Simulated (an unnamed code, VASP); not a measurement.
# Si2Ni in two plane-wave programs

Aim: how closely do two programs agree when they are given the same cell, functional and k mesh? The cell is taken from a series of runs on this material, whose earlier steps may have relaxed, scaled, displaced or heated it; both programs get it as it stands.

Method: plane waves, with VASP 6.6.1 beside it; PBEsol, in the unnamed code.

## Step 1: The structure

The structure is tetragonal, space group I4/mmm (No. 139). The conventional cell has a = 3.795 Å, b = 3.795 Å, c = 5.443 Å, α = 90.00°, β = 90.00°, γ = 90.00°. Si has 4 Ni at 2.34 Å nearest. Nearest to Ni lie 8 Si at 2.34 Å. Farther neighbours are not listed.

## Step 2: VASP: zone-centre phonons, PBEsol

Second derivatives magnify differences that forces hide, and they need a tight electronic threshold.

Lines of VASP's logs that name or quote its potential files are left out.

INCAR reads:

```
SYSTEM = Si2Ni
PREC = Accurate
ENCUT = 600
EDIFF = 1E-08
NELM = 120
ISMEAR = 1
SIGMA = 0.2
LREAL = .FALSE.
ALGO = Normal
GGA = PS
NBANDS = 15
LASPH = .TRUE.
LORBIT = 11
LWAVE = .FALSE.
LCHARG = .FALSE.
ISIF = 2
IBRION = 8
GGA_COMPAT = .FALSE.
KPAR = 2
```

POSCAR reads:

```
Si2Ni
1.0
    0.0000000000      2.6836029043      2.7217416393
    2.6836029043      0.0000000000      2.7217416393
    2.6836029043      2.6836029043      0.0000000000
Si Ni
2 1
Direct
    0.2500000000      0.2500000000      0.2500000000
    0.7500000000      0.7500000000      0.7500000000
    0.0000000000      0.0000000000      0.0000000000
```

KPOINTS reads:

```
Automatic mesh
0
Gamma
16 16 16
0 0 0
```

PAW data sets: Si and Ni (PBE family, release 64).

On the command line:

```sh
mpirun -np 2 vasp_std
```

Numbers of over 12 decimals in the logs are rounded to 6 here.

Log:

```text
[banner, memory and clock lines left out]
running    2 mpi-ranks, on    1 nodes
 distrk:  each k-point on    1 cores,    2 groups
 distr:  one band on    1 cores,    1 groups

 POSCAR found type information on POSCAR SiNi
 POSCAR found :  2 types and       3 ions
|                                                                             |
|               ----> ADVICE to this user running VASP <----                  |
|                                                                             |
|     You enforced a specific xc type in the INCAR file but a different       |
|     [... a line on the potential file left out ...]
|     I HOPE YOU KNOW WHAT YOU ARE DOING!                                     |
|                                                                             |

 LDA part: xc-table for (Slater+PW92), standard interpolation
 POSCAR, INCAR and KPOINTS ok, starting setup
 FFT: planning ... GRIDC
 FFT: planning ... GRID_SOFT
 FFT: planning ... GRID
 WAVECAR not read
 entering main loop
       N       E                     dE             d eps       ncg     rms          rms(c)
DAV:   1     0.713300542130E+02    0.71330E+02   -0.86485E+03 10502   0.138E+03
DAV:   2    -0.170685504750E+02   -0.88399E+02   -0.81423E+02 11086   0.242E+02
DAV:   3    -0.211907182095E+02   -0.41222E+01   -0.40334E+01 13719   0.565E+01
DAV:   4    -0.212621000742E+02   -0.71382E-01   -0.71286E-01 12327   0.684E+00
DAV:   5    -0.212639117996E+02   -0.18117E-02   -0.18116E-02 13997   0.119E+00    0.173E+01
DAV:   6    -0.262414552020E+02   -0.49775E+01   -0.48039E+01 11282   0.167E+02    0.257E+01
DAV:   7    -0.191331556443E+02    0.71083E+01   -0.14365E+01 13153   0.103E+02    0.405E+00
DAV:   8    -0.190326221942E+02    0.10053E+00   -0.20247E+00 15267   0.229E+01    0.271E+00
DAV:   9    -0.189832771556E+02    0.49345E-01   -0.28876E-01 12821   0.100E+01    0.701E-01
DAV:  10    -0.189803530653E+02    0.29241E-02   -0.11138E-02 14648   0.221E+00    0.300E-01
DAV:  11    -0.189801919347E+02    0.16113E-03   -0.11211E-03 16199   0.334E-01    0.607E-02
DAV:  12    -0.189802109370E+02   -0.19002E-04   -0.38192E-05 12882   0.669E-02    0.257E-02
DAV:  13    -0.189802050374E+02    0.58997E-05   -0.18285E-05 13787   0.109E-01    0.562E-03
DAV:  14    -0.189802049685E+02    0.68907E-07   -0.15841E-06 12122   0.118E-02    0.307E-03
DAV:  15    -0.189802049795E+02   -0.10991E-07   -0.23472E-07 14791   0.111E-02    0.387E-04
DAV:  16    -0.189802050247E+02   -0.45267E-07   -0.33706E-08 10791   0.129E-03    0.233E-04
DAV:  17    -0.189802050258E+02   -0.10809E-08   -0.26309E-10  6866   0.180E-04
   1 F= -.18980205E+02 E0= -.18980077E+02  d E =-.384086E-03
 Linear response reoptimize wavefunctions to high precision
DAV:   1    -0.189802050268E+02   -0.96793E-09   -0.92920E-11  7342   0.169E-04
DAV:   2    -0.189802050268E+02   -0.12051E-10   -0.51716E-11  6208   0.748E-05
 Linear response DOF=           4
 Linear response progress:
  Degree of freedom:   1/  4
       N       E                     dE             d eps       ncg     rms          rms(c)
RMM:   1    -0.201692394269E-01   -0.20169E-01    0.30397E-02 83087   0.121E+00
RMM:   2    -0.176220929265E-01    0.25471E-02   -0.12866E-03 48969   0.528E-01    0.930E-02
RMM:   3    -0.177723239501E-01   -0.15023E-03   -0.43082E-04 55466   0.148E-01    0.507E-02
RMM:   4    -0.179221079819E-01   -0.14978E-03   -0.59707E-05 52542   0.568E-02    0.815E-03
RMM:   5    -0.179110786299E-01    0.11029E-04   -0.38264E-06 57403   0.149E-02    0.474E-03
RMM:   6    -0.178987175581E-01    0.12361E-04   -0.53704E-07 57879   0.534E-03    0.892E-04
RMM:   7    -0.179008636936E-01   -0.21461E-05   -0.31207E-09 53148   0.244E-03    0.736E-04
RMM:   8    -0.179028186873E-01   -0.19550E-05   -0.21511E-09 53631   0.122E-03    0.350E-04
RMM:   9    -0.179016816905E-01    0.11370E-05   -0.71097E-09 58195   0.416E-04    0.529E-05
RMM:  10    -0.179016327326E-01    0.48958E-07    0.21279E-09 60092   0.109E-04    0.134E-05
RMM:  11    -0.179015787580E-01    0.53975E-07    0.80706E-10 59797   0.355E-05    0.659E-06
RMM:  12    -0.179015823773E-01   -0.36192E-08    0.42026E-10 60570   0.136E-05    0.198E-06
 first order change of Fermi-energy  -0.20588E-04
 force on displaced ion       1 direction 1 :  -8.247   0.000  -0.000
 Linear response progress:
  Degree of freedom:   2/  4
       N       E                     dE             d eps       ncg     rms          rms(c)
RMM:   1    -0.201313561826E-01   -0.20131E-01    0.28379E-02 46250   0.121E+00
RMM:   2    -0.175580867712E-01    0.25733E-02   -0.11902E-03 27872   0.526E-01    0.909E-02
RMM:   3    -0.177164263650E-01   -0.15834E-03   -0.42659E-04 31245   0.148E-01    0.499E-02
RMM:   4    -0.178643372790E-01   -0.14791E-03   -0.58233E-05 29534   0.570E-02    0.795E-03
RMM:   5    -0.178532639619E-01    0.11073E-04   -0.37621E-06 32281   0.152E-02    0.480E-03
RMM:   6    -0.178403184814E-01    0.12945E-04   -0.88350E-07 29188   0.883E-03    0.327E-03
RMM:   7    -0.178401790978E-01    0.13938E-06   -0.62283E-08 27489   0.601E-03    0.527E-04
RMM:   8    -0.178431564287E-01   -0.29773E-05   -0.26562E-08 32746   0.141E-03    0.371E-04
RMM:   9    -0.178426572307E-01    0.49920E-06   -0.75839E-09 32796   0.458E-04    0.914E-05
RMM:  10    -0.178423608449E-01    0.29639E-06    0.34124E-09 33609   0.190E-04    0.388E-05
RMM:  11    -0.178423414265E-01    0.19418E-07   -0.74699E-10 31449   0.746E-05    0.762E-06
RMM:  12    -0.178423467363E-01   -0.53098E-08   -0.62282E-11 34121   0.223E-05    0.322E-06
 first order change of Fermi-energy  -0.97288E-04
 force on displaced ion       1 direction 3 :   0.000   0.000  -7.749
 Linear response progress:
  Degree of freedom:   3/  4
       N       E                     dE             d eps       ncg     rms          rms(c)
RMM:   1    -0.191924307424E+00   -0.19192E+00   -0.11092E-01 29220   0.254E+00
RMM:   2    -0.187988309156E+00    0.39360E-02   -0.24258E-03 26465   0.615E-01    0.204E-01
RMM:   3    -0.187813069301E+00    0.17524E-03   -0.32681E-04 29432   0.137E-01    0.120E-01
RMM:   4    -0.188422942680E+00   -0.60987E-03   -0.37573E-04 30942   0.136E-01    0.757E-03
RMM:   5    -0.188379904357E+00    0.43038E-04   -0.64231E-06 31930   0.251E-02    0.435E-03
RMM:   6    -0.188365132403E+00    0.14772E-04   -0.57881E-07 32251   0.602E-03    0.141E-03
RMM:   7    -0.188359771013E+00    0.53614E-05   -0.71262E-08 28846   0.281E-03    0.724E-04
RMM:   8    -0.188354013690E+00    0.57573E-05   -0.93548E-09 32434   0.112E-03    0.224E-04
RMM:   9    -0.188351983690E+00    0.20300E-05   -0.74694E-10 31949   0.277E-04    0.413E-05
RMM:  10    -0.188351592428E+00    0.39126E-06   -0.49142E-10 32060   0.110E-04    0.185E-05
RMM:  11    -0.188351598095E+00   -0.56667E-08   -0.44114E-10 33763   0.411E-05    0.389E-06
 first order change of Fermi-energy   0.41963E-04
 force on displaced ion       3 direction 1 : -10.115   0.000   0.000
 Linear response progress:
  Degree of freedom:   4/  4
       N       E                     dE             d eps       ncg     rms          rms(c)
RMM:   1    -0.192192415194E+00   -0.19219E+00   -0.11162E-01 16460   0.255E+00
RMM:   2    -0.188081277466E+00    0.41111E-02   -0.24492E-03 14877   0.617E-01    0.204E-01
RMM:   3    -0.187901945389E+00    0.17933E-03   -0.33155E-04 16535   0.138E-01    0.120E-01
RMM:   4    -0.188500428207E+00   -0.59848E-03   -0.37719E-04 17433   0.136E-01    0.772E-03
RMM:   5    -0.188460085103E+00    0.40343E-04   -0.66876E-06 17890   0.257E-02    0.510E-03
RMM:   6    -0.188454154299E+00    0.59308E-05   -0.66393E-07 15912   0.939E-03    0.378E-03
RMM:   7    -0.188440909772E+00    0.13245E-04   -0.30631E-07 17772   0.549E-03    0.647E-04
RMM:   8    -0.188435450870E+00    0.54589E-05   -0.15901E-08 18499   0.110E-03    0.264E-04
RMM:   9    -0.188432838628E+00    0.26122E-05   -0.96820E-10 17689   0.298E-04    0.414E-05
RMM:  10    -0.188432505917E+00    0.33271E-06   -0.20651E-10 18538   0.964E-05    0.159E-05
RMM:  11    -0.188432466323E+00    0.39594E-07   -0.66038E-10 18704   0.373E-05    0.483E-06
RMM:  12    -0.188432404669E+00    0.61654E-07   -0.70596E-10 19026   0.123E-05    0.140E-06
RMM:  13    -0.188432415992E+00   -0.11323E-07   -0.16149E-11 18555   0.543E-06    0.389E-07
RMM:  14    -0.188432419505E+00   -0.35124E-08   -0.64419E-11 13029   0.306E-06    0.985E-08
 first order change of Fermi-energy  -0.44575E-03
 force on displaced ion       3 direction 3 :   0.000   0.000 -10.252
 Linear response finished
```

Parts of OUTCAR (step 2):

```text
ion  position               nearest neighbor table
   1  0.250  0.250  0.250-   3 2.34   3 2.34   3 2.34   3 2.34   2 2.68   2 2.68   2 2.68   2 2.68
                             2 2.72   2 2.72
   2  0.750  0.750  0.750-   3 2.34   3 2.34   3 2.34   3 2.34   1 2.68   1 2.68   1 2.68   1 2.68
                             1 2.72   1 2.72
   3  0.000  0.000  0.000-   1 2.34   2 2.34   2 2.34   2 2.34   2 2.34   1 2.34   1 2.34   1 2.34

  LATTYP: Found a body centered tetragonal cell.
 ALAT       =     3.7951876233
 C/A-ratio  =     1.4343120338

 Subroutine GETGRP returns: Found 16 space group operations
 (whereof 16 operations were pure point group operations)

The static configuration has the point symmetry D_4h.

 Found    349 irreducible k-points:

   k-points           NKPTS =    349   k-points in BZ     NKDIM =    349   number of bands    NBANDS=     15

   dimension x,y,z NGX =    32 NGY =   32 NGZ =   30
   dimension x,y,z NGXF=    64 NGYF=   64 NGZF=   60

   ENCUT  =  600.0 eV  44.10 Ry    6.64 a.u.   7.63  7.63  7.58*2*pi/ulx,y,z

   NELECT =      18.0000    total number of electrons

 k-points in reciprocal lattice and weights: Automatic mesh
   0.00000000  0.00000000  0.00000000       0.000
   0.06250000  0.00000000  0.00000000       0.002
   0.12500000  0.00000000  0.00000000       0.002
   0.18750000 -0.00000000  0.00000000       0.002
   0.25000000  0.00000000  0.00000000       0.002
   0.31250000  0.00000000  0.00000000       0.002
   0.37500000 -0.00000000  0.00000000       0.002
   0.43750000  0.00000000  0.00000000       0.002
   0.50000000  0.00000000  0.00000000       0.001
[...]
-0.31250000  0.18750000  0.50000000       0.001
  -0.25000000  0.25000000  0.50000000       0.000

 average (electrostatic) potential at core
       1 -79.5366       2 -79.5366       3 -82.0520

  Total        0.0308068      0.0308068     -0.1494071      0.0000000      0.0000000     -0.0000000
  in kB        1.2590529      1.2590529     -6.1061638      0.0000000      0.0000000     -0.0000000
  external PRESSURE =      -1.1960194 kB  Pullay stress =       0.0000000 kB

  energy-cutoff  :      600.00
  volume of cell :       39.20
      direct lattice vectors                 reciprocal lattice vectors
     0.000000000  2.683602904  2.721741639    -0.186316686  0.186316686  0.183705901
     2.683602904  0.000000000  2.721741639     0.186316686 -0.186316686  0.183705901
     2.683602904  2.683602904  0.000000000     0.186316686  0.186316686 -0.183705901

 POSITION                                       TOTAL-FORCE (eV/Angst)
 -----------------------------------------------------------------------------------
      1.34180      1.34180      1.36087         0.000000      0.000000      0.000000
      4.02540      4.02540      4.08261        -0.000000     -0.000000     -0.000000
      0.00000      0.00000      0.00000        -0.000000     -0.000000     -0.000000
 -----------------------------------------------------------------------------------
    total drift:                                0.000000     -0.000000      0.000000

 Eigenvectors and eigenvalues of the dynamical matrix
 ----------------------------------------------------

   1 f  =    9.974604 THz    62.672286 2PiTHz  332.716980 cm-1    41.251629 meV
             X         Y         Z           dx          dy          dz
      1.341801  1.341801  1.360871    -0.126703   -0.695663   -0.000000
      4.025404  4.025404  4.082612     0.126703    0.695663    0.000000
      0.000000  0.000000  0.000000     0.000000    0.000000    0.000000

   2 f  =    9.974604 THz    62.672286 2PiTHz  332.716980 cm-1    41.251629 meV
             X         Y         Z           dx          dy          dz
      1.341801  1.341801  1.360871     0.695663   -0.126703    0.000000
      4.025404  4.025404  4.082612    -0.695663    0.126703   -0.000000
      0.000000  0.000000  0.000000     0.000000    0.000000    0.000000

   3 f  =    9.500674 THz    59.694494 2PiTHz  316.908367 cm-1    39.291612 meV
             X         Y         Z           dx          dy          dz
      1.341801  1.341801  1.360871    -0.000000    0.000000   -0.707107
      4.025404  4.025404  4.082612    -0.000000   -0.000000    0.707107
      0.000000  0.000000  0.000000     0.000000    0.000000   -0.000000

   4 f  =    9.343454 THz    58.706651 2PiTHz  311.664066 cm-1    38.641402 meV
             X         Y         Z           dx          dy          dz
      1.341801  1.341801  1.360871    -0.000000    0.000000   -0.505465
      4.025404  4.025404  4.082612    -0.000000    0.000000   -0.505465
      0.000000  0.000000  0.000000     0.000000   -0.000000    0.699293

   5 f  =    9.282343 THz    58.322680 2PiTHz  309.625626 cm-1    38.388668 meV
             X         Y         Z           dx          dy          dz
      1.341801  1.341801  1.360871     0.500016    0.074450   -0.000000
      4.025404  4.025404  4.082612     0.500016    0.074450    0.000000
      0.000000  0.000000  0.000000    -0.691578   -0.102973   -0.000000

   6 f  =    9.282343 THz    58.322680 2PiTHz  309.625626 cm-1    38.388668 meV
             X         Y         Z           dx          dy          dz
      1.341801  1.341801  1.360871     0.074450   -0.500016   -0.000000
      4.025404  4.025404  4.082612     0.074450   -0.500016   -0.000000
      0.000000  0.000000  0.000000    -0.102973    0.691578    0.000000

   7 f/i=    0.000183 THz     0.001148 2PiTHz    0.006093 cm-1     0.000755 meV
             X         Y         Z           dx          dy          dz
      1.341801  1.341801  1.360871    -0.000000    0.000000    0.494475
      4.025404  4.025404  4.082612    -0.000000    0.000000    0.494475
      0.000000  0.000000  0.000000    -0.000000    0.000000    0.714835

   8 f/i=    0.001364 THz     0.008568 2PiTHz    0.045485 cm-1     0.005639 meV
             X         Y         Z           dx          dy          dz
      1.341801  1.341801  1.360871    -0.041102    0.492699   -0.000000
      4.025404  4.025404  4.082612    -0.041102    0.492699   -0.000000
      0.000000  0.000000  0.000000    -0.059435    0.712449   -0.000000

   9 f/i=    0.001364 THz     0.008568 2PiTHz    0.045485 cm-1     0.005639 meV
             X         Y         Z           dx          dy          dz
      1.341801  1.341801  1.360871    -0.492699   -0.041102    0.000000
      4.025404  4.025404  4.082612    -0.492699   -0.041102    0.000000
      0.000000  0.000000  0.000000    -0.712449   -0.059435    0.000000

 ELASTIC MODULI CONTR FROM IONIC RELAXATION (kBar)
 Direction    XX          YY          ZZ          XY          YZ          ZX
 --------------------------------------------------------------------------------
 XX           0.0000      0.0000      0.0000      0.0000      0.0000      0.0000
 YY           0.0000      0.0000      0.0000      0.0000      0.0000      0.0000
 ZZ           0.0000      0.0000      0.0000      0.0000      0.0000      0.0000
 XY           0.0000      0.0000      0.0000   -401.2981      0.0000     -0.0000
 YZ           0.0000      0.0000      0.0000      0.0000   -384.6157      0.0000
 ZX           0.0000      0.0000      0.0000     -0.0000      0.0000   -375.3628
 --------------------------------------------------------------------------------
```

This run has no spin polarisation, so a moment on Ni, if there is one, isn't seen.

(Continued in part 2 of 2.)

[Lines on the potential files, build, host, timing and source positions are cut from VASP's logs without a mark.]

[Logs are printed without paths, hosts, clocks, repeated set-up lines and the standing remarks that a program may print on its own settings, such as how far it seeks lower states.]

[Hosts, paths, dates, database ids (printed as entryN), source tags and the programs' standing remarks are cut or masked in the printed files.]

[VASP runs that did not converge can be left out without a line of their own.]
